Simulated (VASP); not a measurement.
# TiOs (R3m) in VASP: a series of runs

TiOs is run at these levels: PBEsol; tasks: single point.

Everything below comes from runs of VASP 6.6.1. Logs are shortened: lines on timing, memory, paths and dates and some standing lists are left out, and cuts for length are marked.

## (1) The cell of the first run

It takes space group R3m (No. 160, trigonal). Conventional cell: a = 4.356 Å, b = 4.356 Å, c = 5.335 Å, α = 90.00°, β = 90.00°, γ = 120.00°. Ti (site symmetry 3m) has 8 Os at 2.54 to 2.79 Å and 6 Ti at 3.08 Å within 3.4 Å. Within 3.4 Å of Os (site symmetry 3m) lie 8 Ti at 2.54 to 2.79 Å and 6 Os at 3.08 Å.

## (2) Single point, PBEsol

INCAR reads:

```
SYSTEM = TiOs
PREC = Accurate
ENCUT = 600
EDIFF = 1E-6
ISMEAR = 0
SIGMA = 0.15
LREAL = .FALSE.
LASPH = .TRUE.
NELM = 120
ALGO = Normal
ISIF = 2
LWAVE = .FALSE.
LCHARG = .FALSE.
GGA = PS
NBANDS = 17
GGA_COMPAT = .FALSE.
```

KPOINTS reads:

```
regular mesh
0
G
  6 6 6
  0 0 0
```

POSCAR reads:

```
TiOs
1.0
    3.0800000000      0.0000000000      0.0000000000
    0.0000000000      3.0800000000      0.0000000000
    0.0000000000      0.0000000000      3.0800000000
Ti Os
1 1
Direct
    0.4765685767      0.4765685767      0.4765685767
    0.0000000000      0.0000000000      0.0000000000
```

Potentials or basis: VASP PAW PBE potentials, release 64 (Ti_sv, Os).

Command:

```
$ cat potpaw_PBE.64/Ti_sv/POTCAR potpaw_PBE.64/Os/POTCAR > POTCAR
$ mpirun -np 1 vasp_std > vasp.out
```

OUTCAR:

```text
SYSTEM = TiOs
   PREC = Accurate
   ENCUT = 600
   EDIFF = 1E-6
   ISMEAR = 0
   LREAL = .FALSE.
   LASPH = .TRUE.
   NELM = 120
   ISIF = 2
   GGA = PS

 ion  position               nearest neighbor table
   1  0.477  0.477  0.477-   2 2.54   2 2.63   2 2.63   2 2.63   2 2.71   2 2.71   2 2.71   2 2.79

   2  0.000  0.000  0.000-   1 2.54   1 2.63   1 2.63   1 2.63   1 2.71   1 2.71   1 2.71   1 2.79

  LATTYP: Found a simple cubic cell.
 ALAT       =     3.0800000000

  Lattice vectors:

 A1 = (   3.0800000000,   0.0000000000,   0.0000000000)
 A2 = (   0.0000000000,   3.0800000000,   0.0000000000)
 A3 = (   0.0000000000,   0.0000000000,   3.0800000000)

Analysis of symmetry for initial positions (statically):
=====================================================================
 Subroutine PRICEL returns:
 Original cell was already a primitive cell.

 Routine SETGRP: Setting up the symmetry group for a
 simple cubic supercell.

 Subroutine GETGRP returns: Found  6 space group operations
 (whereof  6 operations were pure point group operations)
 out of a pool of 48 trial point group operations.

The static configuration has the point symmetry C_3v.

Analysis of symmetry for dynamics (positions and initial velocities):
=====================================================================
 Subroutine PRICEL returns:
 Original cell was already a primitive cell.

 Routine SETGRP: Setting up the symmetry group for a
 simple cubic supercell.

 Subroutine GETGRP returns: Found  6 space group operations
 (whereof  6 operations were pure point group operations)
 out of a pool of 48 trial point group operations.

The dynamic configuration has the point symmetry C_3v.

 Subroutine INISYM returns: Found  6 space group operations
 (whereof  6 operations are pure point group operations),
 and found     1 'primitive' translations

----------------------------------------------------------------------------------------

                                     Primitive cell

  volume of cell :      29.2181

  direct lattice vectors                    reciprocal lattice vectors
     3.080000000  0.000000000  0.000000000     0.324675325  0.000000000  0.000000000
     0.000000000  3.080000000  0.000000000     0.000000000  0.324675325  0.000000000
     0.000000000  0.000000000  3.080000000     0.000000000  0.000000000  0.324675325

  length of vectors
[... 80 lines left out ...]
   ENCUT  =  600.0 eV  44.10 Ry    6.64 a.u.   6.15  6.15  6.15*2*pi/ulx,y,z
   NELM   =    120;   NELMIN=  2; NELMDL= -5     # of ELM steps
   EDIFF  = 0.1E-05   stopping-criterion for ELM
   LREAL  =      F    real-space projection
   EDIFFG = 0.1E-04   stopping-criterion for IOM
   NSW    =      0    number of steps for IOM
   IBRION =     -1    ionic relax: 0-MD 1-quasi-New 2-CG
   NFREE  =      0    steps in history (QN), initial steepest desc. (CG)
   ISIF   =      2    stress and relaxation
   ISYM   =      2    0-nonsym 1-usesym 2-fastsym
   POTIM  = 0.5000    time-step for ionic-motion
   TEBEG  =    0.0;   TEEND  =   0.0 temperature during run
   PSTRESS=    0.0 pullay stress
   NELECT =      20.0000    total number of electrons
   NUPDOWN=      -1.0000    fix difference up-down
   EMIN   =  10.00;   EMAX   =-10.00  energy-range for DOS
   EFERMI =   0.00;   METHOD = LEGACY
   ISMEAR =     0;   SIGMA  =   0.15  broadening in eV -4-tet -1-fermi 0-gaus
   EFERMI_NEDOS =   21; number of points for ismear=-14 and -15
   IALGO  =     38    algorithm
   IMIX   =      4    mixing-type and parameters
     AMIX     =   0.40;   BMIX     =  1.00
     AMIX_MAG =   1.60;   BMIX_MAG =  1.00
  volume/ion in A,a.u.               =      14.61        98.59
  Fermi-wavevector in a.u.,A,eV,Ry     =   1.442782  2.726463 28.322167  2.081621
  Thomas-Fermi vector in A             =   2.561264
   LORBIT       =      0    0 simple, 1 ext, 2 COOP (PROOUT), +10 PAW based schemes
   GGA     = PS    functional components
   LHFCALC =     F    Hartree Fock is set to
   AEXX    =    0.0000 exact exchange contribution
   IVDW    =     0    specifies the selected vdW correction
   LEPSILON=     F    determine dielectric tensor
   LRPA    =     F    only Hartree local field effects (RPA)
 non-spin polarized calculation
 Gauss-broadening in eV      SIGMA  =   0.15
  energy-cutoff  :      600.00
  volume of cell :       29.22
 maximum number of plane-waves:       992
 NGX is ok and might be reduce to    28
   NGX = 13   NGY = 13   NGZ = 13

 number of electron      20.0000000 magnetization

 Free energy of the ion-electron system (eV)
  ---------------------------------------------------
  ext. energy  EPLUGINS =         0.00000000
  ---------------------------------------------------
  free energy    TOTEN  =       -21.95062275 eV

  energy without entropy =      -21.94608615  energy(sigma->0) =      -21.94835445

 E-fermi :   9.3544     XC(G=0): -13.2204

 val. band max:        9.2604934035   @ k =   0.5000   0.5000   0.1667
 cond. band min:       9.6531932063   @ k =   0.5000   0.1667   0.0000
 fundamental gap:      0.3926998029
 Fermi energy:         9.3543923055

 k-point     1 :       0.0000    0.0000    0.0000
  band No.  band energies     occupation
      1     -47.4687      2.00000
      2     -23.7158      2.00000
      3     -23.7134      2.00000
      4     -23.7134      2.00000
      5       0.7184      2.00000
      6       3.9616      2.00000
[... 457 lines left out ...]
      4     -23.7446      2.00000
      5       4.5263      2.00000
      6       4.6332      2.00000
[... 9 lines left out ...]
     16      14.5365      0.00000
     17      18.6969      0.00000

 [... further k-points ...]

------------------------ aborting loop because EDIFF is reached ----------------------------------------

  FORCE on cell =-STRESS in cart. coord.  units (eV):
  Direction    XX          YY          ZZ          XY          YZ          ZX
  --------------------------------------------------------------------------------------
  -------------------------------------------------------------------------------------
  Total       -0.6172078     -0.6172078     -0.6172078      0.0803010      0.0803010      0.0803010
  in kB      -33.8446359    -33.8446359    -33.8446359      4.4033139      4.4033139      4.4033139
  external PRESSURE =     -33.8446359 kB  Pullay stress =       0.0000000 kB

 VOLUME and BASIS-vectors are now :
 -----------------------------------------------------------------------------
  energy-cutoff  :      600.00
  volume of cell :       29.22
      direct lattice vectors                 reciprocal lattice vectors
     3.080000000  0.000000000  0.000000000     0.324675325  0.000000000  0.000000000
     0.000000000  3.080000000  0.000000000     0.000000000  0.324675325  0.000000000
     0.000000000  0.000000000  3.080000000     0.000000000  0.000000000  0.324675325

 POSITION                                       TOTAL-FORCE (eV/Angst)
 -----------------------------------------------------------------------------------
      1.46783      1.46783      1.46783         0.507817      0.507817      0.507817
      0.00000      0.00000      0.00000        -0.507817     -0.507817     -0.507817
 -----------------------------------------------------------------------------------
    total drift:                               -0.000129     -0.000129     -0.000130

  FREE ENERGIE OF THE ION-ELECTRON SYSTEM (eV)
  ---------------------------------------------------
  free  energy   TOTEN  =       -21.9506227511 eV

  energy  without entropy=      -21.9460861479  energy(sigma->0) =      -21.94835445
```

stdout:

```text
POSCAR found type information on POSCAR TiOs
 POSCAR found :  2 types and       2 ions
 scaLAPACK will be used
 -----------------------------------------------------------------------------
|                                                                             |
|                                                                             |
|     You enforced a specific xc type in the INCAR file but a different       |
|     I HOPE YOU KNOW WHAT YOU ARE DOING!                                     |
|                                                                             |
 -----------------------------------------------------------------------------

 LDA part: xc-table for (Slater+PW92), standard interpolation
 POSCAR, INCAR and KPOINTS ok, starting setup
 FFT: planning ... GRIDC
 FFT: planning ... GRID_SOFT
 FFT: planning ... GRID
 WAVECAR not read
 entering main loop
```

Wall time 53 s (1 thread of Intel Xeon 8259CL, shared host); peak memory 0.14 GiB.

Results:

```
Free energy            : -21.9506 eV
Pressure               : -3.4 GPa
Largest force          : 0.880 eV/Å
Band gap on the k mesh : zero (bands 10 and 11 overlap by 1.26 eV)
```

Forces on the atoms (eV/Å):
```
Ti   0.508  0.508  0.508
Os  -0.508 -0.508 -0.508
```

Caveat: the cell differs from its parent crystal (all Ti atoms moved +0.125 Å, as atom 1 towards its neighbour atom 2 (Os) at 2.667 Å); the cell stands under tension; the PAW data sets were made with another functional, which shifts forces and pressure a little; spin-orbit coupling is left out, which moves the levels of the heavy elements.

## (3) Single point, PBEsol

INCAR reads:

```
PREC = Accurate ; ENCUT = 600
EDIFF = 1E-6 ; ISMEAR = 0
SIGMA = 0.15 ; LREAL = False
LASPH = True ; NELM = 120
ALGO = Normal ; ISIF = 2
LWAVE = False ; LCHARG = False
GGA = PS ; NBANDS = 17
GGA_COMPAT = False
```

KPOINTS reads:

```
Automatic mesh
0
Gamma
  6 6 6
```

Changes to POSCAR since step 2:

```diff
@@ -8,3 +8,3 @@
 Direct
-    0.4765685767      0.4765685767      0.4765685767
+    0.4179900186      0.4179900186      0.4179900186
     0.0000000000      0.0000000000      0.0000000000
```

Potentials or basis: VASP PAW PBE potentials, release 64 (Ti_sv, Os).

Command:

```
$ cat potpaw_PBE.64/Ti_sv/POTCAR potpaw_PBE.64/Os/POTCAR > POTCAR
$ mpirun -np 1 vasp_std > vasp.out
```

Wall time 52 s (1 thread of Intel Xeon 8259CL, shared host); peak memory 0.14 GiB.

Results (log left out):

```yaml
Free_energy: -21.1687 eV
Pressure: 13.5 GPa
Largest_force: 4.613 eV/Å
Band_gap_on_the_k_mesh: zero (bands 10 and 11 overlap by 0.57 eV)
```

Forces in eV/Å, atoms in the order of the input:
```
Ti   2.663  2.663  2.663
Os  -2.663 -2.663 -2.663
```

Stress tensor (GPa, compression positive):
```
13.52  8.49  8.49
 8.49 13.52  8.49
 8.49  8.49 13.52
```

Levels at points of the mesh, in eV from the Fermi level:
| k point | band 7 | band 8 | band 9 | band 10 | band 11 | band 12 | band 13 | band 14 |
| --- | --- | --- | --- | --- | --- | --- | --- | --- |
| (0.00, 0.00, 0.00) | -5.60 | -2.26 | -1.30 | -1.30 | 1.26 | 1.26 | 2.74 | 2.74 |
| (0.50, 0.00, 0.00) | -3.64 | -3.00 | -2.23 | -1.46 | 0.47 | 0.93 | 1.52 | 1.62 |
| (0.50, 0.50, 0.00) | -3.42 | -3.22 | -0.09 | 0.60 | 0.78 | 0.92 | 2.88 | 3.03 |
| (0.50, 0.50, 0.50) | -3.70 | -1.67 | -1.67 | -1.33 | 0.86 | 0.86 | 2.87 | 2.87 |

Caveat: the cell differs from its parent crystal (all Ti atoms moved +0.438 Å, as atom 1 towards its neighbour atom 2 (Os) at 2.667 Å); the cell stands under pressure; the PAW data sets were made with another functional, which shifts forces and pressure a little; spin-orbit coupling is left out, which moves the levels of the heavy elements.

(Continued in part 2 of 2.)

The gap in the log of VASP goes by the Fermi energy; the results here count the filled bands.